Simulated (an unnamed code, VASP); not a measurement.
# Cross-check of BN between VASP and the unnamed code, part 3 of 3

One calculation is typed for both programs; each brings its own data sets. How far apart do they land? The cell is taken from a series of runs on this material, whose earlier steps may have relaxed, scaled, displaced or heated it; both programs get it as it stands.

VASP 6.6.1 and the unnamed code.

So far: VASP: zone-centre phonons, PBE, pair 1; the unnamed code: zone-centre phonons, PBE, pair 1; Differences; the unnamed code: zone-centre phonons, PBE, pair 2; VASP: zone-centre phonons, PBE, pair 2; Comparison.

### 8. VASP: zone-centre phonons, PBE, pair 3

Level of this step: PBE; plane waves and PAW (B, N) (VASP).

Second derivatives magnify differences that forces hide, and they need a tight electronic threshold. The cell compared in this pair holds 11.47 Å³, against 11.25 Å³ for the pair before.

Contents of INCAR:

```
SYSTEM = BN
PREC = Accurate
ENCUT = 600
EDIFF = 1E-08
NELM = 120
ISMEAR = 0
SIGMA = 0.01
LREAL = .FALSE.
ALGO = Normal
GGA = PE
NBANDS = 10
LORBIT = 11
LWAVE = .FALSE.
LCHARG = .FALSE.
ISIF = 2
IBRION = 8
LEPSILON = .TRUE.
LASPH = .TRUE.
GGA_COMPAT = .FALSE.
EFERMI = MIDGAP
KPAR = 2
```

Contents of POSCAR:

```
BN
1.0
    0.0280716828      1.8038736565      1.8038736565
    1.8038736565      0.0280716828      1.8038736565
    1.8038736565      1.8038736565      0.0280716828
B N
1 1
Direct
    0.0001881199      0.0001881199      0.0001881199
    0.2498118801      0.2498118801      0.2498118801
```

Contents of KPOINTS:

```
Automatic mesh
0
Gamma
12 12 12
0 0 0
```

PAW data sets: B and N (PBE family, release 64).

Launch:

```console
> mpirun -np 2 vasp_std
```

Numbers of over 12 decimals in the logs are rounded to 6 here.

Output:

```text
[... set-up lines as in an earlier step ...]
 entering main loop
       N       E                     dE             d eps       ncg     rms          rms(c)
DAV:   1     0.147373934755E+02    0.14737E+02   -0.55382E+03  3876   0.897E+02
DAV:   2    -0.178644484114E+02   -0.32602E+02   -0.31509E+02  4606   0.199E+02
DAV:   3    -0.184361249476E+02   -0.57168E+00   -0.57078E+00  4466   0.230E+01
DAV:   4    -0.184369215320E+02   -0.79658E-03   -0.79656E-03  4186   0.898E-01
[...]
DAV:  13    -0.174204835138E+02   -0.12385E-07   -0.32002E-08  4306   0.185E-03    0.278E-04
DAV:  14    -0.174204835273E+02   -0.13474E-07   -0.23566E-09  2364   0.451E-04    0.105E-04
DAV:  15    -0.174204835278E+02   -0.52364E-09   -0.13196E-10  2122   0.175E-04
   1 F= -.17420484E+02 E0= -.17420484E+02  d E =0.000000E+00
 Linear response reoptimize wavefunctions to high precision
DAV:   1    -0.174204835276E+02    0.17599E-09   -0.10702E-11  2440   0.339E-05
DAV:   2    -0.174204835276E+02   -0.10800E-10   -0.41714E-13  2052   0.646E-06
 Linear response G [H, r] |phi>, progress :
  Direction:   1
[...]
RMM:  10    -0.365674746782E-01    0.11357E-08    0.68615E-08 15048   0.120E-05    0.107E-06
 first order change of Fermi-energy   0.29939E+00
 force on displaced ion       1 direction 1 : -26.069   1.007   1.007
 Born effective charge ion    1 direction 1 :   1.895   0.015   0.015
 Linear response progress:
  Degree of freedom:   2/  2
       N       E                     dE             d eps       ncg     rms          rms(c)
RMM:   1    -0.232668687939E+00   -0.23267E+00    0.12516E-01 19975   0.337E+00
RMM:   2    -0.227820378080E+00    0.48483E-02   -0.24899E-03 14547   0.544E-01    0.230E-01
RMM:   3    -0.228963798122E+00   -0.11434E-02   -0.41710E-04 14220   0.165E-01    0.124E-01
RMM:   4    -0.231200945949E+00   -0.22371E-02   -0.39383E-04 13784   0.164E-01    0.251E-02
[...]
RMM:   8    -0.231289863107E+00    0.84946E-07    0.23181E-09 15903   0.176E-04    0.289E-05
RMM:   9    -0.231289777633E+00    0.85474E-07    0.11316E-08 16180   0.638E-05    0.528E-06
RMM:  10    -0.231289770948E+00    0.66854E-08    0.10607E-08 16394   0.300E-05    0.160E-06
 first order change of Fermi-energy  -0.29881E+00
 force on displaced ion       2 direction 1 : -26.063   1.004   1.004
 Born effective charge ion    2 direction 1 :  -1.894  -0.015  -0.015
 Born effective charges drift removed
 Linear response finished
```

Parts of OUTCAR (step 8):

```text
  Total        1.0950972      1.0950972      1.0950972     -0.5407915     -0.5407915     -0.5407915
  in kB      153.0283661    153.0283661    153.0283661    -75.5699485    -75.5699485    -75.5699485
  external PRESSURE =     153.0283661 kB  Pullay stress =       0.0000000 kB

 POSITION                                       TOTAL-FORCE (eV/Angst)
 -----------------------------------------------------------------------------------
      0.00068      0.00068      0.00068         0.004093      0.004093      0.004093
      0.90827      0.90827      0.90827        -0.004093     -0.004093     -0.004093
 -----------------------------------------------------------------------------------
    total drift:                                0.000025      0.000025      0.000025

 MACROSCOPIC STATIC DIELECTRIC TENSOR (including local field effects in DFT)
 ------------------------------------------------------
           4.582502     0.048043     0.048043
           0.048043     4.582502     0.048043
           0.048043     0.048043     4.582502
 ------------------------------------------------------

 MACROSCOPIC STATIC DIELECTRIC TENSOR IONIC CONTRIBUTION
 ------------------------------------------------------
           2.183596     0.122819     0.122819
           0.122819     2.183596     0.122819
           0.122819     0.122819     2.183596
 ------------------------------------------------------

[... 1 part as in an earlier step ...]

[... 1 further part left out ...]
```

### 9. The unnamed code: zone-centre phonons, PBE, pair 3

The same cell, functional and mesh now go to the unnamed code, which takes its cutoff from its data sets.

The cell is taken from a series of runs on this material, whose earlier steps may have relaxed, scaled, displaced or heated it; both programs get it as it stands.

Contents of input.yaml:

```yaml
crystal:
  lattice:
    - [0.0280716828, 1.8038736565, 1.8038736565]
    - [1.8038736565, 0.0280716828, 1.8038736565]
    - [1.8038736565, 1.8038736565, 0.0280716828]
  atoms:
    - { symbol: B, position: [0.0001881199, 0.0001881199, 0.0001881199] }
    - { symbol: "N", position: [0.2498118801, 0.2498118801, 0.2498118801] }
kpoints:
  mp_grid: { grid: [12, 12, 12] }
hamiltonian:
  xc: pbe
  pseudopotentials: { kind: paw, paw: { folder: soft_1 } }
scf:
  occupations: { method: fixed }
output:
  eigenvalues: true
phonons:
  method: dfpt
  dielectric: true
  rigid_motions: translations
```

Launch:

```console
> dft run input.yaml --threads 4 --pin off --max-ram 10240MiB --backend cpu --events-out ev --progress --plain --runs-dir out
```

Output:

```text
[...]
Crystal: 2 atoms, lattice volume = 11.465 Å³
Basis set: ecut = 420 eV, 235 PW (Γ), exchange–correlation on 36×36×36 points (8 copies of the dense FFT grid, shifted against one another)
Bands: 8, of which v1, the nominal top of the filled ones, is band 4 counted from 1 (3 counted from 0)
Symmetry: 6 space group operations
k-points: 476 of 1728 (irreducible under 2 space group operations, time reversal used)
[...]
optical modes at Γ + LO–TO along q̂ = [1.0000, 0.0000, 0.0000]:
      ω (cm⁻¹)  modes    IR ((D/Å)²/amu)
[...]
optical modes at Γ + LO–TO along q̂ = [0.0000, 1.0000, 0.0000]:
      ω (cm⁻¹)  modes    IR ((D/Å)²/amu)
[...]
1307.87      1            13.5634
  optical modes at Γ + LO–TO along q̂ = [0.0000, 0.0000, 1.0000]:
      ω (cm⁻¹)  modes    IR ((D/Å)²/amu)
       1049.86      1            13.8878
       1094.18      1            13.4043
       1307.87      1            13.5634
[key lines of the parts left out:]
SCF converged after 8 iterations
Free energy (F): -542.248141 eV
Fermi energy:    11.702709 eV
```

Wall time 14 s (4 threads of Intel Xeon at 2.50GHz (Skylake/Cascade Lake), shared host); peak memory 0.46 GiB.

### 10. Differences

The two programs side by side:

| quantity | unnamed code | VASP | difference |
| --- | --- | --- | --- |
| ε∞ xx | 4.58 | 4.58 | +0.02 % |
| ε∞ yy | 4.58 | 4.58 | +0.02 % |
| ε∞ zz | 4.58 | 4.58 | +0.02 % |
| Born charge of B1 (mean of the diagonal) (e) | 1.90 | 1.89 | 0.00 |
| Born charge of N2 (mean of the diagonal) (e) | -1.90 | -1.89 | 0.00 |
| optical mode 1 (cm⁻¹) | 1030.9 | 1035.5 | -0.44 % |
| optical mode 2 to 3 (cm⁻¹) | 1094.2 | 1098.5 | -0.40 % |

Modes are paired by rising frequency, not by their patterns, so a pair may set unlike modes beside each other; they are those without the splitting of longitudinal modes.

### 11. Results

```
r.m.s. difference of the optical zone-centre modes, each program's sorted by frequency (zone-centre phonons, PBE, pair 1) : 3.7 cm⁻¹
r.m.s. difference of the optical zone-centre modes, each program's sorted by frequency (zone-centre phonons, PBE, pair 2) : 4.0 cm⁻¹
r.m.s. difference of the optical zone-centre modes, each program's sorted by frequency (zone-centre phonons, PBE, pair 3) : 4.4 cm⁻¹
```

In words: The r.m.s. difference of the optical zone-centre modes, each program's sorted by frequency is 3.7 cm⁻¹ (zone-centre phonons, PBE, pair 1). 2 further pairs of this series are not shown here. How closely two codes agree says nothing of how well the functional describes the real material.

[Lines on the potential files, build, host, timing and source positions are cut from VASP's logs without a mark.]

[Logs are printed without paths, hosts, clocks, repeated set-up lines and the standing remarks that a program may print on its own settings, such as how far it seeks lower states.]

[Hosts, paths, dates, database ids (printed as entryN), source tags and the programs' standing remarks are cut or masked in the printed files.]

[VASP runs that did not converge can be left out without a line of their own.]
